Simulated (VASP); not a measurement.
# BaTi2Bi2O (P4/mmm) in VASP: single point with PBEsol

Aim: the single point of BaTi2Bi2O with PBEsol.

All numbers are computed with VASP 6.6.1; they aren't measurements. Logs are shortened: lines on timing, memory, paths and dates and some standing lists are left out, and cuts for length are marked.

**1. The cell of the first run**

The structure is tetragonal, space group P4/mmm (No. 123). The conventional cell has a = 4.115 Å, b = 4.115 Å, c = 8.707 Å, α = 90.00°, β = 90.00°, γ = 90.00°. Ba (site symmetry 4/mmm) has 8 Bi at 3.65 Å and 4 Ba at 4.12 Å and 2 O at 4.35 Å within 4.8 Å. Ti (site symmetry mmm) has 2 O at 2.06 Å within 2.7 Å. Within 3.9 Å of Bi (site symmetry 4mm) lie 4 Ti at 2.98 Å and 4 O at 3.62 Å and 4 Ba at 3.65 Å. O (site symmetry 4/mmm) has 4 Ti at 2.06 Å within 2.7 Å.

**2. Single point, PBEsol**

INCAR reads:

```
PREC     = Accurate       # precision mode
ENCUT    = 520            # plane-wave cutoff, eV
EDIFF    = 1E-6           # SCF threshold, eV
ISMEAR   = -1             # smearing method
SIGMA    = 0.1            # smearing width, eV
LREAL    = False          # projectors in reciprocal space
LASPH    = True           # aspherical terms in the spheres
NELM     = 100            # most SCF steps
ALGO     = Normal         # electronic algorithm
ISIF     = 2              # what is computed and relaxed
LWAVE    = False          # write WAVECAR
LCHARG   = False          # write CHGCAR
GGA      = PS             # functional
NBANDS   = 44             # bands
```

KPOINTS reads:

```
regular mesh
0
Gamma
  6 6 3
```

POSCAR reads:

```
BaTi2Bi2O
1.0
    4.1153100000      0.0000000000      0.0000000000
    0.0000000000      4.1153100000      0.0000000000
    0.0000000000      0.0000000000      8.7072800000
Ba Ti Bi O
1 2 2 1
Direct
    0.5000000000      0.5000000000      0.5000000000
    0.0000000000      0.5000000000      0.0000000000
    0.5000000000      0.0000000000      0.0000000000
    0.0000000000      0.0000000000      0.2475600000
    0.0000000000      0.0000000000      0.7524400000
    0.5000000000      0.5000000000      0.0000000000
```

Potentials or basis: VASP PAW PBE potentials, release 64 (Ba_sv, Ti_sv, Bi_d, O).

Command:

```console
$ cat potpaw_PBE.64/Ba_sv/POTCAR potpaw_PBE.64/Ti_sv/POTCAR potpaw_PBE.64/Bi_d/POTCAR potpaw_PBE.64/O/POTCAR > POTCAR
$ mpirun -np 1 vasp_std > vasp.out
```

OUTCAR:

```text
PREC = Accurate
   ENCUT = 520
   EDIFF = 1E-6
   ISMEAR = -1
   LREAL = False
   LASPH = True
   NELM = 100
   ISIF = 2
   GGA = PS

 ion  position               nearest neighbor table
   1  0.500  0.500  0.500-   4 3.65   5 3.65   4 3.65   5 3.65   4 3.65   5 3.65   4 3.65   5 3.65

   2  0.000  0.500  0.000-   6 2.06   6 2.06   3 2.91   3 2.91   3 2.91   3 2.91   5 2.98   4 2.98
                             5 2.98   4 2.98
   3  0.500  0.000  0.000-   6 2.06   6 2.06   2 2.91   2 2.91   2 2.91   2 2.91   5 2.98   4 2.98
                             5 2.98   4 2.98
   4  0.000  0.000  0.248-   2 2.98   3 2.98   2 2.98   3 2.98   1 3.65   1 3.65   1 3.65   1 3.65

   5  0.000  0.000  0.752-   2 2.98   3 2.98   2 2.98   3 2.98   1 3.65   1 3.65   1 3.65   1 3.65

   6  0.500  0.500  0.000-   2 2.06   3 2.06   3 2.06   2 2.06

  LATTYP: Found a simple tetragonal cell.
 ALAT       =     4.1153100000
 C/A-ratio  =     2.1158260253

  Lattice vectors:

 A1 = (   4.1153100000,   0.0000000000,   0.0000000000)
 A2 = (   0.0000000000,   4.1153100000,   0.0000000000)
 A3 = (   0.0000000000,   0.0000000000,   8.7072800000)

Analysis of symmetry for initial positions (statically):
=====================================================================
 Subroutine PRICEL returns:
 Original cell was already a primitive cell.

 Routine SETGRP: Setting up the symmetry group for a
 simple tetragonal supercell.

 Subroutine GETGRP returns: Found 16 space group operations
 (whereof 16 operations were pure point group operations)
 out of a pool of 16 trial point group operations.

The static configuration has the point symmetry D_4h.

Analysis of symmetry for dynamics (positions and initial velocities):
=====================================================================
 Subroutine PRICEL returns:
 Original cell was already a primitive cell.

 Routine SETGRP: Setting up the symmetry group for a
 simple tetragonal supercell.

 Subroutine GETGRP returns: Found 16 space group operations
 (whereof 16 operations were pure point group operations)
 out of a pool of 16 trial point group operations.

The dynamic configuration has the point symmetry D_4h.

 Subroutine INISYM returns: Found 16 space group operations
 (whereof 16 operations are pure point group operations),
 and found     1 'primitive' translations

----------------------------------------------------------------------------------------

                                     Primitive cell

  volume of cell :     147.4645

  direct lattice vectors                    reciprocal lattice vectors
     4.115310000  0.000000000  0.000000000     0.242995060  0.000000000  0.000000000
     0.000000000  4.115310000  0.000000000     0.000000000  0.242995060  0.000000000
     0.000000000  0.000000000  8.707280000     0.000000000  0.000000000  0.114846427

  length of vectors
     4.115310000  4.115310000  8.707280000     0.242995060  0.242995060  0.114846427

  position of ions in fractional coordinates (direct lattice)
     0.500000000  0.500000000  0.500000000
     0.000000000  0.500000000  0.000000000
     0.500000000  0.000000000  0.000000000
     0.000000000  0.000000000  0.247560000
     0.000000000  0.000000000  0.752440000
     0.500000000  0.500000000  0.000000000

  ion indices of the primitive-cell ions
   primitive index   ion index
                 1           1
                 2           2
                 3           3
                 4           4
                 5           5
                 6           6

----------------------------------------------------------------------------------------

 KPOINTS: regular mesh

Automatic generation of k-mesh.
 Grid dimensions read from file:
 generate k-points for:    6    6    3

 Generating k-lattice:

  Cartesian coordinates                     Fractional coordinates (reciprocal lattice)
     0.040499177  0.000000000  0.000000000     0.166666667  0.000000000  0.000000000
     0.000000000  0.040499177  0.000000000     0.000000000  0.166666667  0.000000000
     0.000000000  0.000000000  0.038282142     0.000000000  0.000000000  0.333333333

  Length of vectors
     0.040499177  0.040499177  0.038282142

  Shift w.r.t. Gamma in fractional coordinates (k-lattice)
     0.000000000  0.000000000  0.000000000

 Subroutine IBZKPT returns following result:
 ===========================================

 Found     20 irreducible k-points:

 Following reciprocal coordinates:
            Coordinates               Weight
  0.000000  0.000000  0.000000      1.000000
  0.166667  0.000000  0.000000      4.000000
  0.333333  0.000000  0.000000      4.000000
  0.500000  0.000000  0.000000      2.000000
  0.166667  0.166667  0.000000      4.000000
  0.333333  0.166667  0.000000      8.000000
[... 12 lines left out ...]
  0.500000  0.333333  0.333333      8.000000
  0.500000  0.500000  0.333333      2.000000
   k-points           NKPTS =     20   k-points in BZ     NKDIM =     20   number of bands    NBANDS=     44
   number of dos      NEDOS =    301   number of ions     NIONS =      6
   total plane-waves  NPLWV =  71680
   dimension x,y,z NGX =    32 NGY =   32 NGZ =   70
   dimension x,y,z NGXF=    64 NGYF=   64 NGZF=  140
   ions per type =               1   2   2   1
   NGX,Y,Z   is equivalent  to a cutoff of  12.93, 12.93, 13.36 a.u.
   NGXF,Y,Z  is equivalent  to a cutoff of  25.85, 25.85, 26.73 a.u.
 SYSTEM =  unknown system
   PREC   = accura    normal or accurate (medium, high low for compatibility)
   ISTART =      0    job   : 0-new  1-cont  2-samecut
   ICHARG =      2    charge: 1-file 2-atom 10-const
   ISPIN  =      1    spin polarized calculation?
   LNONCOLLINEAR =      F non collinear calculations
   LSORBIT =      F    spin-orbit coupling
   LASPH  =      T    aspherical Exc in radial PAW
   ENCUT  =  520.0 eV  38.22 Ry    6.18 a.u.   7.65  7.65 16.19*2*pi/ulx,y,z
   NELM   =    100;   NELMIN=  2; NELMDL= -5     # of ELM steps
   EDIFF  = 0.1E-05   stopping-criterion for ELM
   LREAL  =      F    real-space projection
   EDIFFG = 0.1E-04   stopping-criterion for IOM
   NSW    =      0    number of steps for IOM
   IBRION =     -1    ionic relax: 0-MD 1-quasi-New 2-CG
   NFREE  =      0    steps in history (QN), initial steepest desc. (CG)
   ISIF   =      2    stress and relaxation
   ISYM   =      2    0-nonsym 1-usesym 2-fastsym
   POTIM  = 0.5000    time-step for ionic-motion
   TEBEG  =    0.0;   TEEND  =   0.0 temperature during run
   PSTRESS=    0.0 pullay stress
   NELECT =      70.0000    total number of electrons
   NUPDOWN=      -1.0000    fix difference up-down
   EMIN   =  10.00;   EMAX   =-10.00  energy-range for DOS
   EFERMI =   0.00;   METHOD = LEGACY
   ISMEAR =    -1;   SIGMA  =   0.10  broadening in eV -4-tet -1-fermi 0-gaus
   EFERMI_NEDOS =   21; number of points for ismear=-14 and -15
   IALGO  =     38    algorithm
   IMIX   =      4    mixing-type and parameters
     AMIX     =   0.40;   BMIX     =  1.00
     AMIX_MAG =   1.60;   BMIX_MAG =  1.00
  volume/ion in A,a.u.               =      24.58       165.86
  Fermi-wavevector in a.u.,A,eV,Ry     =   1.277061  2.413295 22.189534  1.630885
  Thomas-Fermi vector in A             =   2.409682
   LORBIT       =      0    0 simple, 1 ext, 2 COOP (PROOUT), +10 PAW based schemes
   GGA     = PS    functional components
   LHFCALC =     F    Hartree Fock is set to
   AEXX    =    0.0000 exact exchange contribution
   IVDW    =     0    specifies the selected vdW correction
   LEPSILON=     F    determine dielectric tensor
   LRPA    =     F    only Hartree local field effects (RPA)
 non-spin polarized calculation
  energy-cutoff  :      520.00
  volume of cell :      147.46
 maximum number of plane-waves:      3992
 NGX is ok and might be reduce to    32
   NGX = 15   NGY = 15   NGZ = 33

 number of electron      69.9999999 magnetization

 Free energy of the ion-electron system (eV)
  ---------------------------------------------------
  ext. energy  EPLUGINS =         0.00000000
  ---------------------------------------------------
  free energy    TOTEN  =       -40.36411159 eV

  energy without entropy =      -40.24847152  energy(sigma->0) =      -40.30629155

 E-fermi :   6.4600     XC(G=0): -10.2169

 val. band max:        6.4211829474   @ k =   0.5000   0.3333   0.0000
 cond. band min:       6.5067803635   @ k =   0.0000   0.0000   0.3333
 fundamental gap:      0.0855974161
 Fermi energy:         6.4599703718

 k-point     1 :       0.0000    0.0000    0.0000
  band No.  band energies     occupation
      1     -50.8437      2.00000
      2     -50.7559      2.00000
      3     -27.3692      2.00000
      4     -27.3692      2.00000
      5     -27.3552      2.00000
      6     -27.2717      2.00000
[... 36 lines left out ...]
     43       8.2061      0.00000
     44       8.4731      0.00000

 k-point     2 :       0.1667    0.0000    0.0000
  band No.  band energies     occupation
      1     -50.8377      2.00000
      2     -50.7617      2.00000
      3     -27.3674      2.00000
      4     -27.3552      2.00000
      5     -27.3493      2.00000
      6     -27.2770      2.00000
[... 36 lines left out ...]
     43       8.3427      0.00000
     44       8.4654      0.00000

 k-point     3 :       0.3333    0.0000    0.0000
  band No.  band energies     occupation
      1     -50.8214      2.00000
      2     -50.7775      2.00000
      3     -27.3629      2.00000
      4     -27.3335      2.00000
      5     -27.3242      2.00000
      6     -27.2917      2.00000
[... 36 lines left out ...]
     43       8.6413      0.00000
     44       8.8076      0.00000

 k-point     4 :       0.5000    0.0000    0.0000
  band No.  band energies     occupation
      1     -50.7996      2.00000
      2     -50.7991      2.00000
      3     -27.3601      2.00000
      4     -27.3127      2.00000
      5     -27.3120      2.00000
      6     -27.3067      2.00000
[... 694 lines left out ...]
     43       8.8444      0.00000
     44       9.3312      0.00000

 k-point    19 :       0.5000    0.3333    0.3333
  band No.  band energies     occupation
      1     -50.7989      2.00000
      2     -50.7988      2.00000
      3     -27.5963      2.00000
      4     -27.3115      2.00000
      5     -27.3113      2.00000
      6     -27.1160      2.00000
[... 36 lines left out ...]
     43       8.7103      0.00000
     44       9.2777      0.00000

 k-point    20 :       0.5000    0.5000    0.3333
  band No.  band energies     occupation
      1     -50.7987      2.00000
      2     -50.7987      2.00000
      3     -27.6390      2.00000
      4     -27.3111      2.00000
      5     -27.3111      2.00000
      6     -27.1435      2.00000
[... 36 lines left out ...]
     43       8.5244      0.00000
     44       9.7068      0.00000

------------------------ aborting loop because EDIFF is reached ----------------------------------------

  FORCE on cell =-STRESS in cart. coord.  units (eV):
  Direction    XX          YY          ZZ          XY          YZ          ZX
  --------------------------------------------------------------------------------------
  -------------------------------------------------------------------------------------
  Total       -3.3540774     -3.3540774     -3.0217304      0.0000000      0.0000000      0.0000000
  in kB      -36.4414826    -36.4414826    -32.8305895      0.0000000      0.0000000      0.0000000
  external PRESSURE =     -35.2378516 kB  Pullay stress =       0.0000000 kB

 VOLUME and BASIS-vectors are now :
 -----------------------------------------------------------------------------
  energy-cutoff  :      520.00
  volume of cell :      147.46
      direct lattice vectors                 reciprocal lattice vectors
     4.115310000  0.000000000  0.000000000     0.242995060  0.000000000  0.000000000
     0.000000000  4.115310000  0.000000000     0.000000000  0.242995060  0.000000000
     0.000000000  0.000000000  8.707280000     0.000000000  0.000000000  0.114846427

 POSITION                                       TOTAL-FORCE (eV/Angst)
 -----------------------------------------------------------------------------------
      2.05766      2.05766      4.35364         0.000000     -0.000000      0.000000
      0.00000      2.05766      0.00000         0.000000     -0.000000      0.000000
      2.05766      0.00000      0.00000         0.000000     -0.000000      0.000000
      0.00000      0.00000      2.15557        -0.000000      0.000000     -0.222874
      0.00000      0.00000      6.55171        -0.000000      0.000000      0.222874
      2.05766      2.05766      0.00000         0.000000     -0.000000      0.000000
 -----------------------------------------------------------------------------------
    total drift:                                0.000000      0.000000     -0.000000

  FREE ENERGIE OF THE ION-ELECTRON SYSTEM (eV)
  ---------------------------------------------------
  free  energy   TOTEN  =       -40.3641115885 eV

  energy  without entropy=      -40.2484715191  energy(sigma->0) =      -40.30629155
```

Wall time 2.1 min (1 thread of Intel Xeon Platinum 8488C (Sapphire Rapids), shared host); peak memory 0.33 GiB.

Results:

* Free energy: -40.3641 eV
* Pressure: -3.5 GPa
* Largest force: 0.223 eV/Å
* Band gap on the k mesh: zero (band 35 reaches 6.66 eV, above the bottom of band 36 at 6.12 eV)

Forces in eV/Å, atoms in the order of the input:
```
Ba   0.000  0.000  0.000
Ti   0.000  0.000  0.000
Ti   0.000  0.000  0.000
Bi   0.000  0.000 -0.223
Bi   0.000  0.000  0.223
O    0.000  0.000  0.000
```

Stress tensor (GPa, compression positive):
```
-3.64  0.00  0.00
 0.00 -3.64  0.00
 0.00  0.00 -3.28
```

Caveat: the PAW data sets were made with another functional, which shifts forces and pressure a little; spin-orbit coupling is left out, which moves the levels of the heavy elements.
